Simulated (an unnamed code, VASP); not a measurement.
# Ge3N4 (P31c) in two plane-wave programs

Aim: how closely do two programs agree when they are given the same cell, functional and k mesh? Of the first pair: The structure shown is the start of the unnamed-code relaxation below; VASP solves that cell, so the two are compared at the walk's first step.

Method: plane waves, with VASP 6.6.1 beside it; LDA, in the unnamed code.

## Step 1: Starting point

The structure is trigonal, space group P31c (No. 159). Conventional cell: a = 8.223 Å, b = 8.223 Å, c = 5.946 Å, α = 90.00°, β = 90.00°, γ = 120.00°. Nearest to Ge lie 4 N at 1.83 to 1.85 Å. Nearest to Ge lie 4 N at 1.84 to 1.85 Å. N has 3 Ge at 1.83 to 1.85 Å nearest. Nearest to N lie 3 Ge at 1.84 to 1.85 Å. N has 3 Ge at 1.84 Å nearest. N has 3 Ge at 1.84 Å nearest. Farther neighbours and most contacts between anions are not listed.

As a file:

```
Ge N
1.0
     8.22337    0.00000    0.00000
    -4.11169    7.12165    0.00000
     0.00000    0.00000    5.94597
Ge N
12 16
Direct
  0.16762 0.25337 0.02372
  0.48860 0.57099 0.72691
  0.25337 0.16762 0.52372
  0.08239 0.51140 0.72691
  0.91761 0.42901 0.22691
  0.83238 0.08575 0.52372
  0.74663 0.91425 0.02372
  0.51140 0.08239 0.22691
  0.42901 0.91761 0.72691
  0.91425 0.74663 0.52372
  0.57099 0.48860 0.22691
  0.08575 0.83238 0.02372
  0.68012 0.99682 0.77015
  0.00318 0.68330 0.77015
  0.61163 0.65644 0.99924
  0.04481 0.38837 0.99924
  0.31988 0.31670 0.27015
  0.95519 0.34356 0.49924
  0.68330 0.00318 0.27015
  0.00000 0.00000 0.02443
  0.34356 0.95519 0.99924
  0.31670 0.31988 0.77015
  0.99682 0.68012 0.27015
  0.65644 0.61163 0.49924
  0.00000 0.00000 0.52443
  0.66667 0.33333 0.16549
  0.38837 0.04481 0.49924
  0.33333 0.66667 0.66549
```

## Step 2: unnamed code: relaxation, LDA

The unnamed code runs on its default PAW (the set named soft_2) files.

The two programs are compared at the cell with which this relaxation starts, whose forces are those of its first step.

input.yaml

```yaml
crystal:
  lattice:
    - [8.223371, 0.0, 0.0]
    - [-4.1116855, 7.1216482, 0.0]
    - [0.0, 0.0, 5.9459738]
  atoms:
    - { symbol: Ge, position: [0.16762055, 0.25336992, 0.02372279] }
    - { symbol: Ge, position: [0.48860189, 0.57098709, 0.72691243] }
    - { symbol: Ge, position: [0.25336992, 0.16762055, 0.52372279] }
    - { symbol: Ge, position: [0.0823852, 0.51139811, 0.72691243] }
    - { symbol: Ge, position: [0.9176148, 0.42901291, 0.22691243] }
    - { symbol: Ge, position: [0.83237945, 0.08574937, 0.52372279] }
    - { symbol: Ge, position: [0.74663008, 0.91425063, 0.02372279] }
    - { symbol: Ge, position: [0.51139811, 0.0823852, 0.22691243] }
    - { symbol: Ge, position: [0.42901291, 0.9176148, 0.72691243] }
    - { symbol: Ge, position: [0.91425063, 0.74663008, 0.52372279] }
    - { symbol: Ge, position: [0.57098709, 0.48860189, 0.22691243] }
    - { symbol: Ge, position: [0.08574937, 0.83237945, 0.02372279] }
    - { symbol: "N", position: [0.68012396, 0.99682475, 0.77015335] }
    - { symbol: "N", position: [0.00317525, 0.68329921, 0.77015335] }
    - { symbol: "N", position: [0.61162608, 0.656436, 0.99923872] }
    - { symbol: "N", position: [0.04480992, 0.38837392, 0.99923872] }
    - { symbol: "N", position: [0.31987604, 0.31670079, 0.27015335] }
    - { symbol: "N", position: [0.95519008, 0.343564, 0.49923872] }
    - { symbol: "N", position: [0.68329921, 0.00317525, 0.27015335] }
    - { symbol: "N", position: [0.0, 0.0, 0.02443343] }
    - { symbol: "N", position: [0.343564, 0.95519008, 0.99923872] }
    - { symbol: "N", position: [0.31670079, 0.31987604, 0.77015335] }
    - { symbol: "N", position: [0.99682475, 0.68012396, 0.27015335] }
    - { symbol: "N", position: [0.656436, 0.61162608, 0.49923872] }
    - { symbol: "N", position: [0.0, 0.0, 0.52443343] }
    - { symbol: "N", position: [0.66666667, 0.33333333, 0.16549071] }
    - { symbol: "N", position: [0.38837392, 0.04480992, 0.49923872] }
    - { symbol: "N", position: [0.33333333, 0.66666667, 0.66549071] }
basis:
  ecutwfc: 420
  xc_grid: 2
hamiltonian:
  xc: lda
kpoints:
  mp_grid: { grid: [4, 4, 5] }
scf:
  occupations: { method: fermi_dirac, width: 0.01 }
  max_iter: 150
output:
  forces: true
  stress: true
relax:
  f_tol: 0.01
  max_steps: 60
  cell: {}
checkpoint:
  write: "../lda.run"
  compress: false
  write_wavefunctions: false
  write_every: 100000
```

Launch:

```bash
dft run input.yaml --threads 4 --pin off --max-ram 5652MiB --backend cpu --events-out ev --progress --plain --runs-dir out
```

Numbers of over 12 decimals in the logs are rounded to 6 here.

The log of the run:

```text
Engine: dft, aarch64-unknown-linux-gnu
Pseudopotentials: kind: paw
Pseudopotential: Ge, paw, valence charge 14, recommended cutoff 420 eV (normal), Ge.paw
Pseudopotential: N, paw, valence charge 5, recommended cutoff 420 eV (normal), N.paw
Functional definition: SPW92
  exchange = slater_x
  correlation = pw_c
Crystal: 28 atoms, lattice volume = 348.220 Å³
Basis set: ecut = 420 eV, 6769 PW (Γ), exchange–correlation on 120×120×80 points (8 copies of the dense FFT grid, shifted against one another)
Bands: 152, of which v1, the nominal top of the filled ones, is band 124 counted from 1 (123 counted from 0)
Symmetry: 6 space group operations
Space group: P31c (ITA 159), of the structure as read, at distance tolerance 7.0e-5 Å
k-points: 14 of 80 (time reversal used)
Non-local potential: Ge, projectors of the file, l = 0: 2, l = 1: 2, l = 2: 3, l = 3: 1
Non-local potential: N, projectors of the file, l = 0: 2, l = 1: 2, l = 2: 1
PAW form: soft (Blöchl's): semilocal exchange-correlation on the pseudo side does not see the compensation charge
PAW frozen core: Ge, regenerated for the run's functional, and the local potential with it (the file was generated under x = pbe(κ = 0.804, μ = 0.219515), c = pbe(β = 0.066725))
PAW frozen core: N, regenerated for the run's functional, and the local potential with it (the file was generated under x = pbe(κ = 0.804, μ = 0.219515), c = pbe(β = 0.066725))
PAW one-centre angular grid: Ge, 590 points (default); XC on 64 Gauss nodes
PAW one-centre angular grid: N, 110 points (default); XC on 64 Gauss nodes
Initial density: superposition of atomic densities (neutral atoms: chi_scale 0, normalization atom), corrected by the library's trained network
Initial wavefunctions: pseudopotential atomic-orbital guess
Functional: x = slater, c = lda
SCF iter   1: F=—  HF=-56575.417752 eV  |F-HF|=—  |Δ(HF+E_count)|=         —  Δρ=1.18e-2  dr2=4.98e-1  ethr=1.77e-3  ⟨swp⟩=6.0  Hψ=7434  notcnv=0  defer=154
preconditioner: auto → Resta (q_TF=auto, 2.578 Å⁻¹)  ε∞=3.2  [insulator: Δε(μ)=2.165 eV  Ē_g=21.352 eV  σ=0.010 eV  W_gap=1.00  n_scr=106 (ndim 8)  ℏωp=31.3 eV  f_vac=0.083  D(μ)=0.00/eV (n_scr^D=0)  ε∞_Penn≈3.2]
SCF iter   2: F=—  HF=-56575.267346 eV  |F-HF|=—  |Δ(HF+E_count)|=   1.50e-1  Δρ=3.35e-3  dr2=1.95e-2  ethr=2.01e-4  ⟨swp⟩=2.0  Hψ=3085  notcnv=0  defer=290
SCF iter   3: F=—  HF=-56575.260445 eV  |F-HF|=—  |Δ(HF+E_count)|=   6.90e-3  Δρ=1.50e-3  dr2=4.84e-3  ethr=7.84e-6  ⟨swp⟩=3.0  Hψ=3676  notcnv=0  defer=290
SCF iter   4: F=—  HF=-56575.258837 eV  |F-HF|=—  |Δ(HF+E_count)|=   1.61e-3  Δρ=2.85e-4  dr2=1.93e-4  ethr=1.95e-6  ⟨swp⟩=2.0  Hψ=2782  notcnv=0  defer=290
SCF iter   5: F=—  HF=-56575.258714 eV  |F-HF|=—  |Δ(HF+E_count)|=   1.23e-4  Δρ=8.04e-5  dr2=1.61e-5  ethr=7.80e-8  ⟨swp⟩=2.0  Hψ=3574  notcnv=0  defer=290
SCF iter   6: F=—  HF=-56575.258875 eV  |F-HF|=—  |Δ(HF+E_count)|=   1.61e-4  Δρ=4.42e-5  dr2=7.20e-6  ethr=6.47e-9  ⟨swp⟩=2.0  Hψ=2728  notcnv=0  defer=290
SCF iter   7: F=—  HF=-56575.258874 eV  |F-HF|=—  |Δ(HF+E_count)|=   1.50e-6  Δρ=9.87e-6  dr2=2.74e-7  ethr=2.90e-9  ⟨swp⟩=2.0  Hψ=2677  notcnv=0  defer=290
SCF iter   8: F=-56575.258874 eV  HF=-56575.258874 eV  |F-HF|=4.85e-9  |Δ(HF+E_count)|=   5.73e-9  Δρ=2.46e-6  dr2=2.75e-8  ethr=4.03e-11  ⟨swp⟩=4.0  Hψ=6458  notcnv=0
SCF 1 converged in 8 iterations: F = -56575.258874 eV  dr2 = 2.75e-8
  greatest PAW one-centre occupation: 0.999 electrons in one spin orbital (limit 2), on the Ge atom at site 6 (counted from 0), in its partial waves of l = 2
relax step   1: F+E_penalty+E_count = -56575.25887383 eV  Δ(F+E_penalty+E_count) = +0.000e0 eV  max|allowed force component| = 1.404e-1 eV/Å  Δτ_max = 0.0000 Å  P = -4.297 GPa  Ω = 348.220 Å³  (8 SCF iters, dr2 threshold 1.00e-7 eV, accepted)
[...]
relax step   6: F+E_penalty+E_count = -56575.36482087 eV  Δ(F+E_penalty+E_count) = -6.900e-4 eV  max|allowed force component| = 4.456e-4 eV/Å  Δτ_max = 0.0006 Å  P = -0.001 GPa  Ω = 340.815 Å³  energy of the carried Pulay correction = +6.333e-4 eV  (5 SCF iters, dr2 threshold 2.60e-8 eV, accepted)
[...]
relax step   7: F+E_penalty+E_count = -56575.36465978 eV  Δ(F+E_penalty+E_count) = +1.611e-4 eV  max|allowed force component| = 4.489e-4 eV/Å  Δτ_max = 0.0000 Å  P = -0.002 GPa  Ω = 340.815 Å³  stress off target by 2.32e-3 GPa  SCF on the basis re-selected at this cell (its energy is not comparable with the rows above)  (4 SCF iters)
basis re-selected at this cell: Δ(F+E_penalty+E_count) = +1.611e-4 eV, ΔP = -0.001 GPa vs the last step (what re-selecting the basis moved, of the pressure what is left beyond the Pulay correction that the steps carried, after the strain that the cell walked since its last selection, with what the two solves' SCF thresholds leave and, on support functions, any second-order correction that the steps lacked; it is no m [...]
SCF converged after 4 iterations
Free energy (F): -56575.364660 eV
Harris-Foulkes:  -56575.364660 eV  (|F-HF|=2.18e-11)
Internal energy: -56575.364660 eV  (E = F + TS)
E sigma→0 (E₀):  -56575.364660 eV
Fermi energy:    9.883169 eV
--- Per-component energies (eV) ---
  E_band       = -1662.688991
  E_kinetic    = 3461.054206
  E_local      = -33463.037983  (includes V_loc(G=0)·N_el)
  E_nonlocal   = 5882.187994
  E_hartree    = 14341.628865
  E_xc         = -1849.138059
  E_vxc        = -1994.291980  (∫ρ·V_xc dr)
  E_paw        = -25251.183060  (= ΣΔE_a)
  E_vpaw       = -4231.863655  (= ΣTr[D̂ρ^β])
  E_aug_tail   = 0.003934  (compensation charges beyond the density's cutoff)
  E_ewald      = -19721.061176
  E_core_change = 24.180619  (= ΣΔE_core)
  E_smearing   = -0.000000  (= −TS)
  E_closure    = -0.000000  (closes the sum)
  Σ components = -56575.364660   (vs F -56575.364660, Δ=0.00e0)
--- Forces (eV/Å), atoms counted from 1 ---
  atom   1  Ge     0.00026269     0.00015315     0.00020752
  atom   2  Ge     0.00010906    -0.00018332    -0.00004360
  atom   3  Ge     0.00000129     0.00030407     0.00020752
  atom   4  Ge    -0.00021329    -0.00000279    -0.00004360
  atom   5  Ge     0.00010906     0.00018332    -0.00004360
  atom   6  Ge    -0.00026398    -0.00015092     0.00020752
  atom   7  Ge    -0.00026398     0.00015092     0.00020752
  atom   8  Ge     0.00010423    -0.00018611    -0.00004360
  atom   9  Ge     0.00010423     0.00018611    -0.00004360
  atom  10  Ge     0.00026269    -0.00015315     0.00020752
  atom  11  Ge    -0.00021329     0.00000279    -0.00004360
  atom  12  Ge     0.00000129    -0.00030407     0.00020752
  atom  13  N     -0.00011187    -0.00013943    -0.00000264
  atom  14  N      0.00017669    -0.00002717    -0.00000264
  atom  15  N     -0.00004867     0.00001624    -0.00031519
  atom  16  N      0.00003840     0.00003403    -0.00031519
  atom  17  N      0.00017669     0.00002717    -0.00000264
  atom  18  N     -0.00004867    -0.00001624    -0.00031519
  atom  19  N     -0.00011187     0.00013943    -0.00000264
  atom  20  N      0.00000000     0.00000000     0.00044885
  atom  21  N      0.00001027    -0.00005027    -0.00031519
  atom  22  N     -0.00006481     0.00016660    -0.00000264
  atom  23  N     -0.00006481    -0.00016660    -0.00000264
  atom  24  N      0.00003840    -0.00003403    -0.00031519
  atom  25  N     -0.00000000    -0.00000000     0.00044885
  atom  26  N     -0.00000000    -0.00000000     0.00001273
  atom  27  N      0.00001027     0.00005027    -0.00031519
  atom  28  N     -0.00000000     0.00000000     0.00001273
  max |Σ_I F_I| component: 3.76e-7 eV/Å
--- Stress (GPa, compression-positive) ---
       -0.002323       0.000000       0.000000
        0.000000      -0.002323       0.000000
        0.000000       0.000000      -0.001134
  P = ⅓ Tr σ = -0.0019 GPa (-0.019 kbar)
--- Relaxed structure (5 steps of the walk, 5 accepted, 2 SCFs on fresh bases) ---
  F+E_penalty+E_count = -56575.36465978 eV   max|allowed force component| = 4.489e-4 eV/Å   (the final SCF, on the basis selected at the relaxed cell)
  cell:  # Å, volume = 340.8154 Å³
    - [8.164992, 0.0, 0]
    - [-4.082496, 7.071090, 0]
    - [0, 0, 5.903058]
  atoms:
    - { symbol: Ge, position: [0.167835, 0.253293, 0.023914] }
    - { symbol: Ge, position: [0.489377, 0.571890, 0.726822] }
    - { symbol: Ge, position: [0.253293, 0.167835, 0.523914] }
    - { symbol: Ge, position: [0.082514, 0.510623, 0.726822] }
    - { symbol: Ge, position: [0.917486, 0.428110, 0.226822] }
    - { symbol: Ge, position: [0.832165, 0.085458, 0.523914] }
    - { symbol: Ge, position: [0.746707, 0.914542, 0.023914] }
    - { symbol: Ge, position: [0.510623, 0.082514, 0.226822] }
    - { symbol: Ge, position: [0.428110, 0.917486, 0.726822] }
    - { symbol: Ge, position: [0.914542, 0.746707, 0.523914] }
    - { symbol: Ge, position: [0.571890, 0.489377, 0.226822] }
    - { symbol: Ge, position: [0.085458, 0.832165, 0.023914] }
    - { symbol: N, position: [0.679296, 0.995832, 0.769944] }
    - { symbol: N, position: [0.00416788, 0.683464, 0.769944] }
    - { symbol: N, position: [0.612952, 0.656793, 0.998785] }
    - { symbol: N, position: [0.043841, 0.387048, 0.998785] }
    - { symbol: N, position: [0.320704, 0.316536, 0.269944] }
    - { symbol: N, position: [0.956159, 0.343207, 0.498785] }
    - { symbol: N, position: [0.683464, 0.00416788, 0.269944] }
    - { symbol: N, position: [0, 0, 0.025184] }
    - { symbol: N, position: [0.343207, 0.956159, 0.998785] }
    - { symbol: N, position: [0.316536, 0.320704, 0.769944] }
    - { symbol: N, position: [0.995832, 0.679296, 0.269944] }
    - { symbol: N, position: [0.656793, 0.612952, 0.498785] }
    - { symbol: N, position: [0, 0, 0.525184] }
    - { symbol: N, position: [0.666667, 0.333333, 0.166428] }
    - { symbol: N, position: [0.387048, 0.043841, 0.498785] }
    - { symbol: N, position: [0.333333, 0.666667, 0.666428] }
```

The job ended after 1.7 min (4 threads of Arm Neoverse V2, shared host).

Reading the cycles: dr2 is the Hartree energy of the density residual (eV), the measure of convergence; HF is the Harris–Foulkes estimate of the energy, which meets the free energy F at convergence.

(Continued in part 2 of 3.)

[Lines on the potential files, build, host, timing and source positions are cut from VASP's logs without a mark.]

[Logs are printed without paths, hosts, clocks, repeated set-up lines and the standing remarks that a program may print on its own settings, such as how far it seeks lower states.]

[Hosts, paths, dates, database ids (printed as entryN), source tags and the programs' standing remarks are cut or masked in the printed files.]

[VASP runs that did not converge can be left out without a line of their own.]
